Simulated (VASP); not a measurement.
VASP inputs for CaCd2As2 (strained measured structure)

INCAR

```
ISIF = 2
EDIFF = 1E-7
GGA = PE
NELM = 120
SIGMA = 0.02
ISMEAR = -1
LASPH = .TRUE.
NBANDS = 30
LWAVE = .FALSE.
LCHARG = .FALSE.
LREAL = .FALSE.
IBRION = -1
NSW = 0
PREC = Accurate
ENCUT = 520
```

KPOINTS

```
KPOINTS created by Atomic Simulation Environment
0
Gamma
6 6 4
0 0 0
```

KPOINTS_OPT

```
special points
8
Reciprocal
0.0000000000 0.0000000000 0.0000000000 1
0.5000000000 0.0000000000 0.0000000000 1
0.3333333333 0.3333333333 0.0000000000 1
0.0000000000 0.0000000000 0.5000000000 1
0.5000000000 0.0000000000 0.5000000000 1
0.3333333333 0.3333333333 0.5000000000 1
0.0000000000 -0.0052080000 -0.0103350000 1
0.0000000000 0.0102540000 -0.0318200000 1
```

POSCAR

```
Ca Cd As
 1.0000000000000000
     4.4088339752000003    0.0000000000000000    0.0000000000000000
    -2.2044169876000002    4.0392338163000003    0.0000000000000000
     0.0000000000000000    0.0000000000000000    7.1920936485000002
 Ca  Cd  As
   1   2   2
Cartesian
  0.0000000000000000  0.0000000000000000  0.0000000000000000
 -0.0000000000000003  2.7228799042186194  4.5700350646452756
  2.2044169876000006  1.3163539120813814  2.6220585838547250
 -0.0000000000000002  2.7001303096760263  1.7263691017816967
  2.2044169876000006  1.3391035066239745  5.4657245467183042
```

VASP ran with the recommended PBE PAW datasets (44 valence electrons in the cell).

Problem. Estimate the main results of this run.

Solution. gap between bands v and c -0.01 eV (bands overlap: a metal); least direct gap 0.00 eV; pressure -1.2 GPa; largest force 0.16 eV/Å.

Band v is the last that the valence electrons fill when counted band by band, and c is the next. Levels in eV from the top of v:

```tsv
point	v−1	v	c	c+1
Γ	-0.10	-0.05	0.00	0.35
M	-1.97	-1.35	0.63	1.90
K	-2.23	-1.88	2.31	2.48
A	-0.82	-0.57	0.23	1.24
L	-1.35	-0.94	1.35	1.42
H	-1.45	-1.37	1.91	1.97
```

Cost: the PBE single point behind this (5 atoms in its input) needed 3.1 min of wall time on one MPI rank of Intel Xeon Platinum 8488C. Launch command: `mpirun -np 1 vasp_std`. The host was shared, so the time is rough.
